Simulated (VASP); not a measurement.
# EuPPt3: structure and properties in VASP, part 6 of 6

Wanted: the relaxed cell of EuPPt3 and its properties. The start is a cell from a database of measured crystal structures.

VASP 6.6.1; PBEsol, DFT+U (Eu f 8 eV, Pt d 4.5 eV), spin-polarised from an antiferromagnetic start; plane waves and PAW (Pt, Eu, P).

Still holding for the runs below: The magnetic state follows from one typed start and may not be the lowest. A U on the itinerant d states of such a compound is hard to justify; it moves the bands at the Fermi level and favours large moments.

So far. Step 4 (Density, ELF and potential (PBEsol + U)): In this run the pressure is 0.02 GPa, small enough to go on. Step 5 (Bands along the symmetry lines (PBEsol + U)): There is no gap at this level. The relaxed cell has a = 5.706, c = 5.297 Å (conventional setting).

## Step 6: Total and projected DOS (PBEsol + U)

A density of states needs more k-points than a total energy; ISMEAR = -5 takes tetrahedra, and LORBIT projects the states on the PAW spheres. The mesh is finer than in the run before.

The input, INCAR:

```
SYSTEM = EuPPt3
PREC = Accurate
ENCUT = 450
EDIFF = 1E-06
NELM = 150
ISMEAR = -5
SIGMA = 0.05
LREAL = .FALSE.
ALGO = Normal
GGA = PS
NBANDS = 83
ISPIN = 2
MAGMOM = 0 0 0 0 0 0 6.738 -6.738 0 0
LDAU = .TRUE.
LDAUTYPE = 2
LDAUL = 2 3 -1
LDAUU = 4.5 8 0
LDAUJ = 0 0 0
LDAUPRINT = 1
LASPH = .TRUE.
LMAXMIX = 6
AMIX = 0.2
BMIX = 1E-04
AMIX_MAG = 0.8
BMIX_MAG = 1E-04
LORBIT = 11
LWAVE = .FALSE.
LCHARG = .FALSE.
KPAR = 4
NEDOS = 2001
```

The input, POSCAR:

```
EuPPt3
1.0
    5.7060990265      0.0000000000      0.0000000000
    0.0000000000      5.7060990265      0.0000000000
    0.0000000000      0.0000000000      5.2972832776
Pt Eu P
6 2 2
Direct
    0.7500000000      0.2500000000      0.5000000000
    0.7500000000      0.7500000000      0.5000000000
    0.2500000000      0.7500000000      0.5000000000
    0.2500000000      0.2500000000      0.5000000000
    0.5000000000      0.0000000000      0.8605007662
    0.0000000000      0.5000000000      0.1394992338
    0.5000000000      0.5000000000      0.0000000000
    0.0000000000      0.0000000000      0.0000000000
    0.5000000000      0.0000000000      0.2767311861
    0.0000000000      0.5000000000      0.7232688139
```

The input, KPOINTS:

```
Automatic mesh
0
Gamma
6 6 6
0 0 0
```

PAW data sets: Pt, Eu and P (PBE family, release 64).

Command:

```console
> mpirun -np 4 vasp_std
```

The program printed:

```text
[... set-up lines as in an earlier step ...]
 entering main loop
       N       E                     dE             d eps       ncg     rms          rms(c)
DAV:   1     0.831928556259E+03    0.83193E+03   -0.37154E+04 22520   0.435E+03
DAV:   2     0.100936509309E+03   -0.73099E+03   -0.62861E+03 23510   0.653E+02
DAV:   3    -0.360954554107E+02   -0.13703E+03   -0.12729E+03 20200   0.183E+02
DAV:   4    -0.507012075679E+02   -0.14606E+02   -0.14333E+02 22962   0.527E+01
DAV:   5    -0.535487296543E+02   -0.28475E+01   -0.28318E+01 25896   0.197E+01    0.726E+01
DAV:   6    -0.655207237266E+02   -0.11972E+02   -0.96221E+00 23056   0.299E+01    0.426E+01
DAV:   7    -0.657971167872E+02   -0.27639E+00   -0.33205E+00 26000   0.264E+01    0.249E+01
DAV:   8    -0.658613944645E+02   -0.64278E-01   -0.80165E-01 25032   0.124E+01    0.149E+01
DAV:   9    -0.658790608333E+02   -0.17666E-01   -0.24122E-01 26432   0.591E+00    0.720E+00
DAV:  10    -0.658919311936E+02   -0.12870E-01   -0.54398E-02 24944   0.792E-01    0.413E+00
DAV:  11    -0.658971106361E+02   -0.51794E-02   -0.15494E-02 25085   0.271E+00    0.156E+00
DAV:  12    -0.658980896015E+02   -0.97897E-03   -0.82124E-03 26496   0.971E-01    0.119E+00
DAV:  13    -0.658987476861E+02   -0.65808E-03   -0.38057E-03 26081   0.344E-01    0.539E-01
DAV:  14    -0.658989794319E+02   -0.23175E-03   -0.65828E-04 26264   0.209E-01    0.270E-01
DAV:  15    -0.658990253509E+02   -0.45919E-04   -0.21776E-04 26501   0.177E-01    0.124E-01
DAV:  16    -0.658990442687E+02   -0.18918E-04   -0.21902E-04 26176   0.861E-02    0.829E-02
DAV:  17    -0.658990495102E+02   -0.52415E-05   -0.59991E-05 24937   0.243E-02    0.127E-01
DAV:  18    -0.658990494956E+02    0.14619E-07   -0.23473E-06 12800   0.707E-03
   1 F= -.65899049E+02 E0= -.65899049E+02  d E =0.000000E+00  mag=    -0.0000
 -----------------------------------------------------------------------------
|                                                                             |
|           W    W    AA    RRRRR   N    N  II  N    N   GGGG   !!!           |
|           W    W   A  A   R    R  NN   N  II  NN   N  G    G  !!!           |
|           W    W  A    A  R    R  N N  N  II  N N  N  G       !!!           |
|           W WW W  AAAAAA  RRRRR   N  N N  II  N  N N  G  GGG   !            |
|           WW  WW  A    A  R   R   N   NN  II  N   NN  G    G                |
|           W    W  A    A  R    R  N    N  II  N    N   GGGG   !!!           |
|                                                                             |
|     Tetrahedron method does not include variations of the Fermi             |
|     occupations, so forces and stress will be inaccurate. We suggest        |
|     using a different smearing scheme ISMEAR = 1 or 2 for metals in         |
|     relaxations.                                                            |
|                                                                             |
 -----------------------------------------------------------------------------
```

The job ended after 8.5 min (4 MPI ranks of AMD EPYC 7R43, shared host; peak memory 3 GiB).

OUTCAR, selected parts (step 6):

```text
   k-points           NKPTS =     40   k-points in BZ     NKDIM =     40   number of bands    NBANDS=     83

   NELECT =     104.0000    total number of electrons

atom =   1  type =  1  l = 2

 onsite density matrix

spin component  1

  0.8952 -0.0191 -0.0095 -0.0191  0.0000
 -0.0191  0.8672 -0.0044 -0.0402  0.0043
 -0.0095 -0.0044  0.8721 -0.0044  0.0000
 -0.0191 -0.0402 -0.0044  0.8672 -0.0043
  0.0000  0.0043  0.0000 -0.0043  0.8237

spin component  2

 occupancies and eigenvectors

  o =  0.8161  v =  0.3366  0.6562  0.1594  0.6562 -0.0000  0.0000  0.0000  0.0000  0.0000  0.0000      0.0000  0.0000  0.0000  0.0000  0.0000  0.0000  0.0000  0.0000  0.0000  0.0000
  o =  0.8161  v =  0.0000  0.0000  0.0000  0.0000  0.0000  0.3366  0.6562  0.1594  0.6562 -0.0000      0.0000  0.0000  0.0000  0.0000  0.0000  0.0000  0.0000  0.0000  0.0000  0.0000
  o =  0.8233  v =  0.0000 -0.0505  0.0000  0.0505  0.9975  0.0000  0.0000  0.0000  0.0000  0.0000      0.0000  0.0000  0.0000  0.0000  0.0000  0.0000  0.0000  0.0000  0.0000  0.0000
  o =  0.8233  v =  0.0000  0.0000  0.0000  0.0000  0.0000  0.0000 -0.0505  0.0000  0.0505  0.9975      0.0000  0.0000  0.0000  0.0000  0.0000  0.0000  0.0000  0.0000  0.0000  0.0000
  o =  0.8721  v =  0.0000  0.0000  0.0000  0.0000  0.0000 -0.1432  0.1540 -0.9655  0.1540  0.0000      0.0000  0.0000  0.0000  0.0000  0.0000  0.0000  0.0000  0.0000  0.0000  0.0000
  o =  0.8721  v = -0.1432  0.1540 -0.9655  0.1540  0.0000  0.0000  0.0000  0.0000  0.0000  0.0000      0.0000  0.0000  0.0000  0.0000  0.0000  0.0000  0.0000  0.0000  0.0000  0.0000
  o =  0.9060  v =  0.9307 -0.2137 -0.2062 -0.2137 -0.0000  0.0000  0.0000  0.0000  0.0000  0.0000      0.0000  0.0000  0.0000  0.0000  0.0000  0.0000  0.0000  0.0000  0.0000  0.0000
  o =  0.9060  v =  0.0000  0.0000  0.0000  0.0000  0.0000  0.9307 -0.2137 -0.2062 -0.2137 -0.0000      0.0000  0.0000  0.0000  0.0000  0.0000  0.0000  0.0000  0.0000  0.0000  0.0000
  o =  0.9079  v =  0.0000  0.0000  0.0000  0.0000  0.0000  0.0000  0.7053  0.0000 -0.7053  0.0714      0.0000  0.0000  0.0000  0.0000  0.0000  0.0000  0.0000  0.0000  0.0000  0.0000
  o =  0.9079  v =  0.0000  0.7053  0.0000 -0.7053  0.0714  0.0000  0.0000  0.0000  0.0000  0.0000      0.0000  0.0000  0.0000  0.0000  0.0000  0.0000  0.0000  0.0000  0.0000  0.0000

atom =   2  type =  1  l = 2

 onsite density matrix

spin component  1

  0.8952 -0.0191  0.0095  0.0191 -0.0000
 -0.0191  0.8672  0.0044  0.0402 -0.0043
  0.0095  0.0044  0.8721 -0.0044  0.0000
  0.0191  0.0402 -0.0044  0.8672 -0.0043
 -0.0000 -0.0043  0.0000 -0.0043  0.8237

spin component  2

  0.8952 -0.0191  0.0095  0.0191  0.0000
 -0.0191  0.8672  0.0044  0.0402 -0.0043
  0.0095  0.0044  0.8721 -0.0044  0.0000
  0.0191  0.0402 -0.0044  0.8672 -0.0043
  0.0000 -0.0043  0.0000 -0.0043  0.8237

 occupancies and eigenvectors

  o =  0.8161  v = -0.3366 -0.6562  0.1594  0.6562  0.0000  0.0000  0.0000  0.0000  0.0000  0.0000      0.0000  0.0000  0.0000  0.0000  0.0000  0.0000  0.0000  0.0000  0.0000  0.0000
  o =  0.8161  v =  0.0000  0.0000  0.0000  0.0000  0.0000 -0.3366 -0.6562  0.1594  0.6562  0.0000      0.0000  0.0000  0.0000  0.0000  0.0000  0.0000  0.0000  0.0000  0.0000  0.0000
  o =  0.8233  v =  0.0000  0.0505 -0.0000  0.0505  0.9975  0.0000  0.0000  0.0000  0.0000  0.0000      0.0000  0.0000  0.0000  0.0000  0.0000  0.0000  0.0000  0.0000  0.0000  0.0000
  o =  0.8233  v =  0.0000  0.0000  0.0000  0.0000  0.0000  0.0000  0.0505 -0.0000  0.0505  0.9975      0.0000  0.0000  0.0000  0.0000  0.0000  0.0000  0.0000  0.0000  0.0000  0.0000
  o =  0.8721  v =  0.0000  0.0000  0.0000  0.0000  0.0000 -0.1432  0.1540  0.9655 -0.1540 -0.0000      0.0000  0.0000  0.0000  0.0000  0.0000  0.0000  0.0000  0.0000  0.0000  0.0000
  o =  0.8721  v = -0.1432  0.1540  0.9655 -0.1540 -0.0000  0.0000  0.0000  0.0000  0.0000  0.0000      0.0000  0.0000  0.0000  0.0000  0.0000  0.0000  0.0000  0.0000  0.0000  0.0000
[...]
o =  0.9720  v =  0.0000  0.0000  0.0000  0.0000  0.0000  0.0000  0.0000 -0.0000 -1.0000 -0.0000 -0.0000  0.0000 -0.0000 -0.0000      0.0000  0.0000  0.0000  0.0000  0.0000  0.0000  0.0000  0.0000  0.0000  0.0000  0.0000  0.0000  0.0000  0.0000
  o =  0.9768  v =  0.0000  0.0000  0.0000  0.0000  0.0000  0.0000  0.0000  0.7671 -0.0000 -0.6415  0.0000 -0.0001  0.0000 -0.0001      0.0000  0.0000  0.0000  0.0000  0.0000  0.0000  0.0000  0.0000  0.0000  0.0000  0.0000  0.0000  0.0000  0.0000
  o =  0.9768  v =  0.0000  0.0000  0.0000  0.0000  0.0000  0.0000  0.0000 -0.0001  0.0000  0.0001 -0.0000 -0.6415  0.0000 -0.7671      0.0000  0.0000  0.0000  0.0000  0.0000  0.0000  0.0000  0.0000  0.0000  0.0000  0.0000  0.0000  0.0000  0.0000
  o =  0.9770  v =  0.0000  0.0000  0.0000  0.0000  0.0000  0.0000  0.0000  0.0000  0.0000 -0.0000 -0.0000 -0.0000 -1.0000 -0.0000      0.0000  0.0000  0.0000  0.0000  0.0000  0.0000  0.0000  0.0000  0.0000  0.0000  0.0000  0.0000  0.0000  0.0000
  o =  0.9776  v =  0.0000  0.0000  0.0000  0.0000  0.0000  0.0000  0.0000 -0.0000 -0.0000  0.0000  1.0000 -0.0000 -0.0000 -0.0000      0.0000  0.0000  0.0000  0.0000  0.0000  0.0000  0.0000  0.0000  0.0000  0.0000  0.0000  0.0000  0.0000  0.0000

 E-fermi :   7.9563

 spin component 1
 k-point     1 :       0.0000    0.0000    0.0000
  band No.  band energies     occupation
    ...
     49       6.8896      1.00000
     50       6.9444      1.00000
     51       6.9444      1.00000
     52       7.3794      1.00000
     53       7.6536      1.03198
     54       8.5609      0.00000
     55       8.5609      0.00000
     56      10.3440      0.00000
     57      10.3440      0.00000
     58      10.5480      0.00000
    ...

 k-point     2 :       0.1667    0.0000    0.0000
  band No.  band energies     occupation
    ...
     49       6.9029      1.00000
     50       6.9425      1.00000
     51       6.9867      1.00000
     52       7.3176      1.00000
     53       7.4195      1.11346
     54       8.5450      0.00000
     55       9.4051      0.00000
     56       9.9962      0.00000
     57      10.0650      0.00000
     58      10.6914      0.00000
    ...

  Total        0.0919292      0.0919292      0.1247624      0.0000000     -0.0000000      0.0000000
  in kB        0.8539496      0.8539496      1.1589443      0.0000000     -0.0000000      0.0000000
  external PRESSURE =       0.9556145 kB  Pullay stress =       0.0000000 kB

 POSITION                                       TOTAL-FORCE (eV/Angst)
 -----------------------------------------------------------------------------------
      4.27957      1.42652      2.64864        -0.000000      0.000000     -0.000000
      4.27957      4.27957      2.64864        -0.000000     -0.000000      0.000000
      1.42652      4.27957      2.64864         0.000000     -0.000000      0.000000
      1.42652      1.42652      2.64864         0.000000     -0.000000      0.000000
      2.85305      0.00000      4.55832        -0.000000     -0.000000     -0.002777
      0.00000      2.85305      0.73897        -0.000000     -0.000000      0.002777
      2.85305      2.85305      0.00000        -0.000000      0.000000      0.000000
      0.00000      0.00000      0.00000         0.000000     -0.000000      0.000000
      2.85305      0.00000      1.46592        -0.000000     -0.000000      0.036405
      0.00000      2.85305      3.83136        -0.000000     -0.000000     -0.036405
 -----------------------------------------------------------------------------------
    total drift:                                0.000000     -0.000000     -0.000000

  FREE ENERGIE OF THE ION-ELECTRON SYSTEM (eV)
  ---------------------------------------------------
  free  energy   TOTEN  =       -65.8990494956 eV

  energy  without entropy=      -65.8990494956  energy(sigma->0) =      -65.89904950

 magnetization (x)
# of ion       s       p       d       f       tot
--------------------------------------------------
    1        0.000   0.000   0.000   0.000   0.000
    2        0.000   0.000   0.000   0.000   0.000
    3        0.000   0.000   0.000   0.000   0.000
    4        0.000   0.000   0.000   0.000   0.000
    5        0.000   0.000   0.000   0.000   0.000
    6        0.000   0.000   0.000   0.000   0.000
    7       -0.010  -0.100   0.046   6.801   6.737
    8        0.010   0.100  -0.046  -6.801  -6.737
    9        0.000   0.000   0.000   0.000   0.000
   10        0.000   0.000   0.000   0.000   0.000
--------------------------------------------------
tot          0.000   0.000  -0.000  -0.000  -0.000

[... 7 parts as in an earlier step ...]

[... 9 further parts left out ...]
```

With tetrahedra the forces and stress of a metal are not exact derivatives of the energy.

Numbers from this step:

- irreducible k-points: 40
- free energy (TOTEN): -65.8990 eV
- Fermi energy: 7.956 eV
- pressure: 0.09556 GPa
- DOS at the Fermi level: 5.383 states/eV/cell

The density of states has structure finer than the step of the table below, so its rows give means over 0.5 eV, whole bins alone (the curve runs from -12.0 to 4.14 eV). Peaks (eV: height): total -6.49: 10.9, -5.22: 20.0, -2.86: 18.9, -1.09: 65.9; Pt d -5.22: 15.1, -4.21: 13.5, -3.11: 16.4, -2.86: 15.7; Eu f -1.09: 59.6; Pt p -2.44: 0.728, 1.11: 1.11, 1.36: 0.939, 2.04: 1.09; Pt s -7.84: 0.783, -6.49: 0.928, -5.64: 0.784, -5.22: 1.10.

States under -12.0 eV and over 4.1 eV are left out; both spin channels agree and are summed. Table of density of states by energy, zero at the Fermi level; means over each step; 7 of 8 lines; values in states/eV/cell:

```csv
energy (eV),total,Pt d,Eu f,Pt p,Pt s,P p,Eu d
-11.5,0.867,0.0842,3.2e-4,0.0950,0.0492,0.00212,0.00175
-11.0,4.4e-4,2.2e-5,0,2.2e-5,2.2e-5,0,0
-10.5,0,0,0,0,0,0,0
-10.0,0,0,0,0,0,0,0
-9.5,0,0,0,0,0,0,0
-9.0,0.0124,0.00624,0,1.0e-4,0.00222,0.00150,5.6e-5
-8.5,0.632,0.319,1.2e-4,0.0108,0.108,0.0810,0.00208
-8.0,2.65,1.28,0.00114,0.0619,0.458,0.381,0.00725
-7.5,4.68,2.25,0.00228,0.132,0.684,0.721,0.0170
-7.0,3.86,1.86,0.00248,0.151,0.458,0.616,0.0177
-6.5,5.45,3.21,0.00530,0.272,0.422,0.603,0.0254
-6.0,9.43,6.63,0.0116,0.322,0.560,0.519,0.0533
-5.5,9.89,7.21,0.0163,0.305,0.697,0.254,0.0603
-5.0,14.5,11.3,0.0407,0.390,0.574,0.314,0.104
-4.5,14.3,11.2,0.0420,0.471,0.392,0.317,0.115
-4.0,14.9,11.9,0.0667,0.477,0.464,0.211,0.132
-3.5,13.5,10.8,0.106,0.392,0.500,0.182,0.127
-3.0,15.7,13.2,0.161,0.362,0.371,0.195,0.134
-2.5,9.96,7.50,0.141,0.541,0.248,0.264,0.111
-2.0,6.81,4.51,0.449,0.426,0.256,0.183,0.0893
-1.5,8.45,3.67,2.62,0.479,0.400,0.224,0.0898
-1.0,27.4,2.53,22.9,0.385,0.268,0.207,0.0720
-0.5,2.85,1.26,0.607,0.234,0.135,0.169,0.0388
0.0,4.45,2.20,0.175,0.453,0.240,0.479,0.0723
0.5,2.74,1.26,0.0395,0.308,0.230,0.220,0.0925
1.0,3.80,1.08,0.0343,0.714,0.326,0.188,0.269
1.5,3.80,0.886,0.0357,0.774,0.269,0.180,0.334
2.0,4.19,0.793,0.0306,0.978,0.154,0.155,0.520
2.5,3.15,0.692,0.0244,0.620,0.0967,0.136,0.446
3.0,2.86,0.727,0.0129,0.355,0.0862,0.0852,0.493
3.5,3.78,0.901,0.0175,0.419,0.115,0.154,0.726
```

The finer mesh and the other smearing move the Fermi level by -0.04 eV from the 4×4×4 run, a small shift, which tests the Fermi level alone. Of the states within 0.3 eV of the Fermi level, the largest shares in the PAW spheres are Pt d 49 %, P p 11 % and Pt p 10 %. The rest lies in smaller channels or between the spheres.

## Step 7: Outcome

- relaxed volume: 17.25 Å³/atom
- relaxed conventional cell a, b, c: 5.706, 5.706, 5.297 Å
- space group after relaxing, within 0.02 Å: P4/nmm (No. 129)
- moment of the cell (6×6×6 mesh): 0 μB
- largest site moment (6×6×6 mesh): 6.74 μB on Eu7
- band gap: none, a metal
- DOS at the Fermi level: 5.38 states/eV/cell

In words: With PBEsol + U, EuPPt3 relaxes to 17.25 Å³/atom in space group P4/nmm, comes out as a metal and keeps moments of up to 6.74 μB (6×6×6 mesh). Against the listed cell the volume lies -3.6 % (a -0.7 %, c -2.3 %). Bands along the symmetry lines (PBEsol + U): Of the bands kept, 2 cross the Fermi level on this path. Spin-orbit coupling is left out, and with elements this heavy it would split and shift bands near the Fermi level. The k-sampling is coarse for a metal, so the Fermi level, moments, pressures and the shape of the cell carry errors. Only the typed magnetic starts were tried, so the magnetic ground state may differ and with it the other results. In such a metal, moments, volume and the states at the Fermi level hinge on the chosen U. No search among competing phases was made, and a listed structure need not be the one stable at ambient conditions. All values are for a static lattice at zero temperature.

[Lines on the potential files, build, host, timing and source positions are cut from VASP's logs without a mark.]

[Logs are printed without paths, hosts, clocks, repeated set-up lines and the standing remarks that a program may print on its own settings, such as how far it seeks lower states.]

[Hosts, paths, dates, database ids (printed as entryN), source tags and the programs' standing remarks are cut or masked in the printed files.]

[A measured line is paired with the nearest computed mode of its activity, which favours agreement.]

[In band tables of VASP the shares of atoms and orbitals are scaled to a sum of 1 inside the atoms' spheres.]
